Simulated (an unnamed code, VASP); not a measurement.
# ZrO2 in two plane-wave programs, part 2 of 2

Wanted: the spread between two codes on one cell, functional and k mesh.  The cell is a member of a volume series, scaled by 1.04 from a relaxed one, so a pressure remains.

VASP 6.6.1 and the unnamed code.

So far: The starting structure; VASP: zone-centre phonons, LDA.

## (2) VASP: zone-centre phonons, LDA (continued)

Level of this step: LDA; plane waves and PAW (Zr_sv, O) (VASP).

Numbers of over 12 decimals in the logs are rounded to 6 here.

From OUTCAR (step 2):

```text
ion  position               nearest neighbor table
   1  0.000  0.000  0.000-   3 2.21   3 2.21   3 2.21   2 2.21   3 2.21   2 2.21   2 2.21   2 2.21

  LATTYP: Found a face centered cubic cell.
 ALAT       =     5.0971327834

 Subroutine GETGRP returns: Found 48 space group operations
 (whereof 48 operations were pure point group operations)

The static configuration has the point symmetry O_h .

 Found    104 irreducible k-points:

   k-points           NKPTS =    104   k-points in BZ     NKDIM =    104   number of bands    NBANDS=     18

   dimension x,y,z NGX =    28 NGY =   28 NGZ =   28
   dimension x,y,z NGXF=    56 NGYF=   56 NGZF=   56

   ENCUT  =  560.0 eV  41.16 Ry    6.42 a.u.   6.95  6.95  6.95*2*pi/ulx,y,z

   NELECT =      24.0000    total number of electrons

 k-points in reciprocal lattice and weights: Automatic mesh
   0.00000000  0.00000000  0.00000000       0.000
   0.07142857  0.00000000  0.00000000       0.003
   0.14285714  0.00000000  0.00000000       0.003
   0.21428571  0.00000000  0.00000000       0.003
   0.28571429  0.00000000  0.00000000       0.003
   0.35714286  0.00000000  0.00000000       0.003
   0.42857143  0.00000000  0.00000000       0.003
   0.50000000  0.00000000  0.00000000       0.001
   0.07142857  0.07142857  0.00000000       0.002
[...]
-0.28571429  0.42857143  0.21428571       0.009
  -0.28571429  0.50000000  0.21428571       0.004

 average (electrostatic) potential at core
       1 -75.7788       2 -67.7252       3 -67.7252

  Total       -2.0186549     -2.0186549     -2.0186549      0.0000000      0.0000000      0.0000000
  in kB      -97.6910576    -97.6910576    -97.6910576      0.0000000      0.0000000      0.0000000
  external PRESSURE =     -97.6910576 kB  Pullay stress =       0.0000000 kB

  energy-cutoff  :      560.00
  volume of cell :       33.11
      direct lattice vectors                 reciprocal lattice vectors
     0.000000000  2.548566392  2.548566392    -0.196188729  0.196188729  0.196188729
     2.548566392  0.000000000  2.548566392     0.196188729 -0.196188729  0.196188729
     2.548566392  2.548566392  0.000000000     0.196188729  0.196188729 -0.196188729

 POSITION                                       TOTAL-FORCE (eV/Angst)
 -----------------------------------------------------------------------------------
      0.00000      0.00000      0.00000        -0.000000     -0.000000     -0.000000
      1.27428      1.27428      1.27428         0.000000     -0.000000     -0.000000
      3.82285      3.82285      3.82285         0.000000      0.000000      0.000000
 -----------------------------------------------------------------------------------
    total drift:                                0.000000      0.000000      0.000000

 MACROSCOPIC STATIC DIELECTRIC TENSOR (including local field effects in DFT)
 ------------------------------------------------------
           5.862705     0.000000     0.000000
           0.000000     5.862705     0.000000
          -0.000000     0.000000     5.862705
 ------------------------------------------------------

 PIEZOELECTRIC TENSOR (including local field effects)  for field in x, y, z        (C/m^2)
          XX          YY          ZZ          XY          YZ          ZX
  --------------------------------------------------------------------------------
  x     0.00000     0.00000     0.00000     0.00000     0.00000     0.00000
  y     0.00000     0.00000     0.00000     0.00000     0.00000     0.00000
  z     0.00000     0.00000     0.00000     0.00000     0.00000     0.00000

 BORN EFFECTIVE CHARGES (including local field effects) (in |e|, cummulative output)
 ---------------------------------------------------------------------------------
 ion    1
    1     5.73219     0.00000     0.00000
    2    -0.00000     5.73219     0.00000
    3     0.00000     0.00000     5.73219
 ion    2
    1    -2.86609     0.00000     0.00000
    2     0.00000    -2.86609     0.00000
    3    -0.00000     0.00000    -2.86609
 ion    3
    1    -2.86609     0.00000     0.00000
    2     0.00000    -2.86609     0.00000
    3    -0.00000     0.00000    -2.86609

 Eigenvectors and eigenvalues of the dynamical matrix
 ----------------------------------------------------

   1 f  =   16.391299 THz   102.989570 2PiTHz  546.754889 cm-1    67.788936 meV
             X         Y         Z           dx          dy          dz
      0.000000  0.000000  0.000000     0.000000    0.000000   -0.000000
      1.274283  1.274283  1.274283     0.009734    0.645766   -0.287910
      3.822850  3.822850  3.822850    -0.009734   -0.645766    0.287910

   2 f  =   16.391299 THz   102.989570 2PiTHz  546.754889 cm-1    67.788936 meV
             X         Y         Z           dx          dy          dz
      0.000000  0.000000  0.000000     0.000000   -0.000000    0.000000
      1.274283  1.274283  1.274283     0.707026   -0.010657   -0.000000
      3.822850  3.822850  3.822850    -0.707026    0.010657   -0.000000

   3 f  =   16.391299 THz   102.989570 2PiTHz  546.754889 cm-1    67.788936 meV
             X         Y         Z           dx          dy          dz
      0.000000  0.000000  0.000000     0.000000   -0.000000    0.000000
      1.274283  1.274283  1.274283     0.004339    0.287877    0.645839
      3.822850  3.822850  3.822850    -0.004339   -0.287877   -0.645839

   4 f  =    6.607812 THz    41.518106 2PiTHz  220.412876 cm-1    27.327701 meV
             X         Y         Z           dx          dy          dz
      0.000000  0.000000  0.000000     0.051481    0.343706    0.373469
      1.274283  1.274283  1.274283    -0.061371   -0.409737   -0.445217
      3.822850  3.822850  3.822850    -0.061371   -0.409737   -0.445217

   5 f  =    6.607812 THz    41.518106 2PiTHz  220.412876 cm-1    27.327701 meV
             X         Y         Z           dx          dy          dz
      0.000000  0.000000  0.000000    -0.507140    0.050019    0.023875
      1.274283  1.274283  1.274283     0.604568   -0.059628   -0.028461
      3.822850  3.822850  3.822850     0.604568   -0.059628   -0.028461

   6 f  =    6.607812 THz    41.518106 2PiTHz  220.412876 cm-1    27.327701 meV
             X         Y         Z           dx          dy          dz
      0.000000  0.000000  0.000000    -0.020532   -0.373667    0.346719
      1.274283  1.274283  1.274283     0.024476    0.445454   -0.413329
      3.822850  3.822850  3.822850     0.024476    0.445454   -0.413329

   7 f/i=    0.004318 THz     0.027133 2PiTHz    0.144042 cm-1     0.017859 meV
             X         Y         Z           dx          dy          dz
      0.000000  0.000000  0.000000     0.772047    0.378939    0.009278
      1.274283  1.274283  1.274283     0.323814    0.158936    0.003891
      3.822850  3.822850  3.822850     0.323814    0.158936    0.003891

   8 f/i=    0.004318 THz     0.027133 2PiTHz    0.144042 cm-1     0.017859 meV
             X         Y         Z           dx          dy          dz
      0.000000  0.000000  0.000000     0.348051   -0.700352   -0.357918
      1.274283  1.274283  1.274283     0.145981   -0.293744   -0.150119
      3.822850  3.822850  3.822850     0.145981   -0.293744   -0.150119

   9 f/i=    0.004318 THz     0.027133 2PiTHz    0.144042 cm-1     0.017859 meV
             X         Y         Z           dx          dy          dz
      0.000000  0.000000  0.000000     0.150138   -0.325038    0.782014
      1.274283  1.274283  1.274283     0.062972   -0.136328    0.327995
      3.822850  3.822850  3.822850     0.062972   -0.136328    0.327995

 MACROSCOPIC STATIC DIELECTRIC TENSOR IONIC CONTRIBUTION
 ------------------------------------------------------
          42.382280    -0.000000    -0.000000
          -0.000000    42.382280    -0.000000
          -0.000000    -0.000000    42.382280
 ------------------------------------------------------

 ELASTIC MODULI CONTR FROM IONIC RELAXATION (kBar)
 Direction    XX          YY          ZZ          XY          YZ          ZX
 --------------------------------------------------------------------------------
 XX          -0.0000      0.0000      0.0000     -0.0000      0.0000     -0.0000
 YY           0.0000     -0.0000     -0.0000     -0.0000     -0.0000      0.0000
 ZZ           0.0000     -0.0000     -0.0000      0.0000     -0.0000     -0.0000
 XY          -0.0000     -0.0000      0.0000   -193.5505      0.0000     -0.0000
 YZ           0.0000     -0.0000     -0.0000      0.0000   -193.5505     -0.0000
 ZX          -0.0000      0.0000     -0.0000     -0.0000     -0.0000   -193.5505
 --------------------------------------------------------------------------------

 PIEZOELECTRIC TENSOR IONIC CONTR  for field in x, y, z        (C/m^2)
          XX          YY          ZZ          XY          YZ          ZX
  --------------------------------------------------------------------------------
  x    -0.00000     0.00000     0.00000    -0.00000     0.00000     0.00000
  y     0.00000    -0.00000    -0.00000    -0.00000    -0.00000     0.00000
  z    -0.00000    -0.00000    -0.00000     0.00000     0.00000     0.00000
```

## (3) the unnamed code: zone-centre phonons, LDA

The unnamed code runs on its default PAW (the set named soft_2) files.

The same cell, functional (in two slightly different forms) and mesh now go to the unnamed code, which takes its cutoff from its data sets.

Input file input.yaml:

```yaml
crystal:
  lattice:
    - [0.0, 2.5485663917, 2.5485663917]
    - [2.5485663917, 0.0, 2.5485663917]
    - [2.5485663917, 2.5485663917, 0.0]
  atoms:
    - { symbol: Zr, position: [0.0, 0.0, 0.0] }
    - { symbol: O, position: [0.25, 0.25, 0.25] }
    - { symbol: O, position: [0.75, 0.75, 0.75] }
hamiltonian:
  xc: lda
  pseudopotentials: { kind: paw }
kpoints:
  mp_grid: { grid: [14, 14, 14] }
scf:
  occupations: { method: fixed }
phonons:
  method: dfpt
  qpoints: [[0, 0, 0]]
  dielectric: true
  rigid_motions: translations
```

Started as:

```
dft run input.yaml --threads 4 --pin off --max-ram 9216MiB --backend cpu --events-out ev --progress --plain --runs-dir out
```

Log:

```text
Engine: dft, x86_64-unknown-linux-gnu
Pseudopotentials: kind: paw
Pseudopotential: Zr, paw, valence charge 12, recommended cutoff 420 eV (normal), Zr.paw
Pseudopotential: O, paw, valence charge 6, recommended cutoff 420 eV (normal), O.paw
Functional definition: SPW92
  exchange = slater_x
  correlation = pw_c
Crystal: 3 atoms, lattice volume = 33.107 Å³
Basis set: ecut = 420 eV, 645 PW (Γ), exchange–correlation on 50×50×50 points (8 copies of the dense FFT grid, shifted against one another)
Bands: 16, of which v1, the nominal top of the filled ones, is band 12 counted from 1 (11 counted from 0)
Symmetry: 48 space group operations
k-points: 428 of 2744 (irreducible under 4 space group operations, time reversal used)
Non-local potential: Zr, projectors of the file, l = 0: 3, l = 1: 2, l = 2: 2, l = 3: 2
Non-local potential: O, projectors of the file, l = 0: 2, l = 1: 2, l = 2: 1
PAW form: soft (Blöchl's): semilocal exchange-correlation on the pseudo side does not see the compensation charge
PAW frozen core: Zr, regenerated for the run's functional, and the local potential with it (the file was generated under x = pbe(κ = 0.804, μ = 0.219515), c = pbe(β = 0.066725))
PAW frozen core: O, regenerated for the run's functional, and the local potential with it (the file was generated under x = pbe(κ = 0.804, μ = 0.219515), c = pbe(β = 0.066725))
PAW one-centre angular grid: Zr, 590 points (default); XC on 64 Gauss nodes
PAW one-centre angular grid: O, 110 points (default); XC on 64 Gauss nodes
Initial density: superposition of atomic densities (neutral atoms: chi_scale 0, normalization atom), corrected by the library's trained network
Initial wavefunctions: pseudopotential atomic-orbital guess
Functional: x = slater, c = lda
SCF iter   1: F=—  HF=-5193.525412 eV  |F-HF|=—  |Δ(HF+E_count)|=         —  Δρ=1.68e-2  dr2=8.37e-2  ethr=1.77e-3  ⟨swp⟩=4.0  Hψ=29993  notcnv=0  defer=856
preconditioner: auto → none  [insulator: Δε(μ)=3.009 eV  Ē_g=17.003 eV  n_scr=14 (ndim 8)  ℏωp=30.3 eV  f_vac=0.022  ε∞_Penn≈4.2]
SCF iter   2: F=—  HF=-5193.517045 eV  |F-HF|=—  |Δ(HF+E_count)|=   8.37e-3  Δρ=1.33e-2  dr2=4.66e-2  ethr=3.49e-4  ⟨swp⟩=2.0  Hψ=14323  notcnv=0  defer=856
SCF iter   3: F=—  HF=-5193.504823 eV  |F-HF|=—  |Δ(HF+E_count)|=   1.22e-2  Δρ=2.43e-3  dr2=8.71e-4  ethr=1.94e-4  ⟨swp⟩=2.0  Hψ=10344  notcnv=0  defer=856
SCF iter   4: F=—  HF=-5193.504563 eV  |F-HF|=—  |Δ(HF+E_count)|=   2.60e-4  Δρ=3.45e-4  dr2=1.49e-5  ethr=3.63e-6  ⟨swp⟩=2.2  Hψ=11244  notcnv=0  defer=856
SCF iter   5: F=—  HF=-5193.504561 eV  |F-HF|=—  |Δ(HF+E_count)|=   1.45e-6  Δρ=2.50e-5  dr2=6.75e-8  ethr=6.21e-8  ⟨swp⟩=2.7  Hψ=10199  notcnv=0  defer=4
SCF iter   6: F=—  HF=-5193.504561 eV  |F-HF|=—  |Δ(HF+E_count)|=   4.71e-7  Δρ=5.43e-6  dr2=3.45e-9  ethr=2.81e-10  ⟨swp⟩=2.0  Hψ=11686  notcnv=0
SCF iter   7: F=-5193.504561 eV  HF=-5193.504561 eV  |F-HF|=2.55e-11  |Δ(HF+E_count)|=  2.00e-11  Δρ=4.42e-7  dr2=4.01e-11  ethr=1.00e-12  ⟨swp⟩=6.0  Hψ=42200  notcnv=0
SCF 1 converged in 7 iterations: F = -5193.504561 eV  dr2 = 4.01e-11
  greatest PAW one-centre occupation: 0.997 electrons in one spin orbital (limit 2), on the Zr atom at site 0 (counted from 0), in its partial waves of l = 0
NSCF: frozen V_eff on 2 k-points
DFPT response loops at Γ: preconditioner auto → none (the input reference at scf.mixing.eps_inf says where Resta's filter doesn't serve); β = 0.50; Broyden in place of MSR1
SCF converged after 7 iterations
Free energy (F): -5193.504561 eV
Harris-Foulkes:  -5193.504561 eV  (|F-HF|=2.55e-11)
Internal energy: -5193.504561 eV  (E = F + TS)
E sigma→0 (E₀):  -5193.504561 eV
Fermi energy:    11.716587 eV
--- Per-component energies (eV) ---
  E_band       = -69.202837
  E_kinetic    = 684.404360
  E_local      = -1146.362405  (includes V_loc(G=0)·N_el)
  E_nonlocal   = 179.114372
  E_hartree    = 374.387536
  E_xc         = -307.693167
  E_vxc        = -379.946880  (∫ρ·V_xc dr)
  E_paw        = -3141.998536  (= ΣΔE_a)
  E_vpaw       = -155.192527  (= ΣTr[D̂ρ^β])
  E_aug_tail   = 0.005125  (compensation charges beyond the density's cutoff)
  E_ewald      = -1835.926089
  E_core_change = 0.564244  (= ΣΔE_core)
  E_smearing   = -0.000000  (= −TS)
  E_closure    = -0.000000  (closes the sum)
  Σ components = -5193.504561   (vs F -5193.504561, Δ=0.00e0)
--- Band table (eV; the first three rows and the last of 428) ---
  k-point 0: bands = [... 8 lower, 6.4615, 11.1750, 11.1750, 11.1750, 14.9527, 14.9527, 18.0585, 21.0588]
  k-point 1: bands = [... 8 lower, 6.6059, 11.0435, 11.0715, 11.0715, 15.0613, 15.0613, 18.2422, 20.8489]
  k-point 2: bands = [... 8 lower, 7.0043, 10.7044, 10.8173, 10.8173, 15.3160, 15.3160, 18.6194, 20.4312]
  k-point 427: bands = [... 8 lower, 9.1681, 9.3565, 10.4200, 11.4030, 15.9862, 16.1764, 17.9762, 18.1087]
--- Phonons (Γ-DFPT): 2 representative perturbations + reference, on 428 of 2744 k-points (Σ response iterations 6) ---
  k mesh reduced under 4 symmetry operations, with k and −k counted as one. Each operation leaves every solved perturbation unchanged. A smaller set is not considered because the run solves the response to a homogeneous field
  ASR residual: 2.757e-4 → 0.000e0 eV/Å²; symmetrization residual: 1.134e-6 eV/Å²
  ASR residual per site (eV/Å²): 9.18e-5 2.76e-4 2.76e-4
  Γ frequencies (cm⁻¹): 0.00 0.00 0.00 216.29 216.29 216.29 544.60 544.60 544.60
  ε∞ (high-frequency dielectric tensor):
        5.853243    -0.000000     0.000000
        0.000000     5.853243     0.000000
        0.000000    -0.000000     5.853243
  ε⁰ (static dielectric tensor: ions relaxed, cell fixed):
       49.883569     0.000000     0.000000
        0.000000    49.883569     0.000000
        0.000000     0.000000    49.883569
  ε⁰ − ε∞ (ionic part):
       44.030326     0.000000     0.000000
        0.000000    44.030326     0.000000
        0.000000     0.000000    44.030326
  softest optical mode at Γ: 216.29 cm⁻¹; the repairs (sum rule, projections) moved no ω² at Γ by more than (2.20 cm⁻¹)²
  Born effective charges Z* (e; rows j = field, columns β = displacement):
    site 0:
         5.72966    0.00000    0.00000
        -0.00000    5.72966    0.00000
         0.00000    0.00000    5.72966
    site 1:
        -2.86483   -0.00000    0.00000
        -0.00000   -2.86483   -0.00000
         0.00000   -0.00000   -2.86483
    site 2:
        -2.86483    0.00000   -0.00000
         0.00000   -2.86483    0.00000
        -0.00000   -0.00000   -2.86483
  Z* charge neutrality: 5.174e-6 e pre-enforcement
  k-mesh period / interband length: 50.5 Å / 1.41 Å = 35.70 at k = (0.0000, 0.0000, 0.0000), direct gap 3.778 eV — 14 or more, which is no proof of convergence
  optical modes at Γ without the LO–TO term, one row a degenerate level:
      ω (cm⁻¹)  modes    IR ((D/Å)²/amu)
        216.29      3            95.9178
        544.60      3             0.0000
  optical modes at Γ + LO–TO along q̂ = [1.0000, 0.0000, 0.0000]:
      ω (cm⁻¹)  modes    IR ((D/Å)²/amu)
        216.29      2            63.9452
        544.60      3             0.0000
        631.41      1            31.9726
  optical modes at Γ + LO–TO along q̂ = [0.0000, 1.0000, 0.0000]:
      ω (cm⁻¹)  modes    IR ((D/Å)²/amu)
        216.29      2            63.9452
        544.60      3             0.0000
        631.41      1            31.9726
  optical modes at Γ + LO–TO along q̂ = [0.0000, 0.0000, 1.0000]:
      ω (cm⁻¹)  modes    IR ((D/Å)²/amu)
        216.29      2            63.9452
        544.60      3             0.0000
        631.41      1            31.9726
--- Phonons (arbitrary-q DFPT): 1 explicit q-point ---
  q = [0, 0, 0] (of the zone-centre solve; hermiticity 1.96e-7, symmetrization 1.84e-8): -0.00 -0.00 0.00 216.29 216.29 216.29 544.60 544.60 544.60
  sum rule: each row above includes the acoustic sum rule's correction from the zone centre's row sums; it moved no ω² by more than (2.16 cm⁻¹)²
```

The job ended after 16 s (4 threads of Intel Xeon 6975P-C (Granite Rapids), shared host; peak memory 1.2 GiB; 60 s of CPU time).

In the SCF lines HF is the Harris–Foulkes energy and dr2 the Hartree energy of the density residual, in eV; the loop may stop once dr2 is under the threshold and the program's other checks hold. Hψ counts applications of the Hamiltonian.

## (4) Side by side

Known differences besides the PAW data sets themselves: the two LDA forms differ slightly; the cutoff is 420 eV in the unnamed code and 560 eV in VASP; the unnamed code makes its cores anew for this functional, VASP keeps those of its LDA data sets. Total energies have different zeros and are not compared.

Compared:

```tsv
quantity	unnamed code	VASP	difference
ε∞ xx	5.85	5.86	-0.16 %
ε∞ yy	5.85	5.86	-0.16 %
ε∞ zz	5.85	5.86	-0.16 %
Born charge of Zr1 (mean of the diagonal) (e)	5.73	5.73	0.00
Born charge of O2 (mean of the diagonal) (e)	-2.86	-2.87	0.00
mode 4 to 6 (cm⁻¹)	216.3	220.4	-1.87 %
mode 7 to 9 (cm⁻¹)	544.6	546.8	-0.39 %
```

## (5) Results

| Quantity | Value |
| --- | --- |
| difference in mode 4 to 6 (zone-centre phonons, LDA, volume scaled by 1.04) | -1.9 % |

The difference in mode 4 to 6 is -1.9 % (zone-centre phonons, LDA), within the 3 % picked in this series as the mark of a large difference. How closely two codes agree says nothing of how well the functional describes the real material.

[Lines on the potential files, build, host, timing and source positions are cut from VASP's logs without a mark.]

[Logs are printed without paths, hosts, clocks, repeated set-up lines and the standing remarks that a program may print on its own settings, such as how far it seeks lower states.]

[Hosts, paths, dates, database ids (printed as entryN), source tags and the programs' standing remarks are cut or masked in the printed files.]
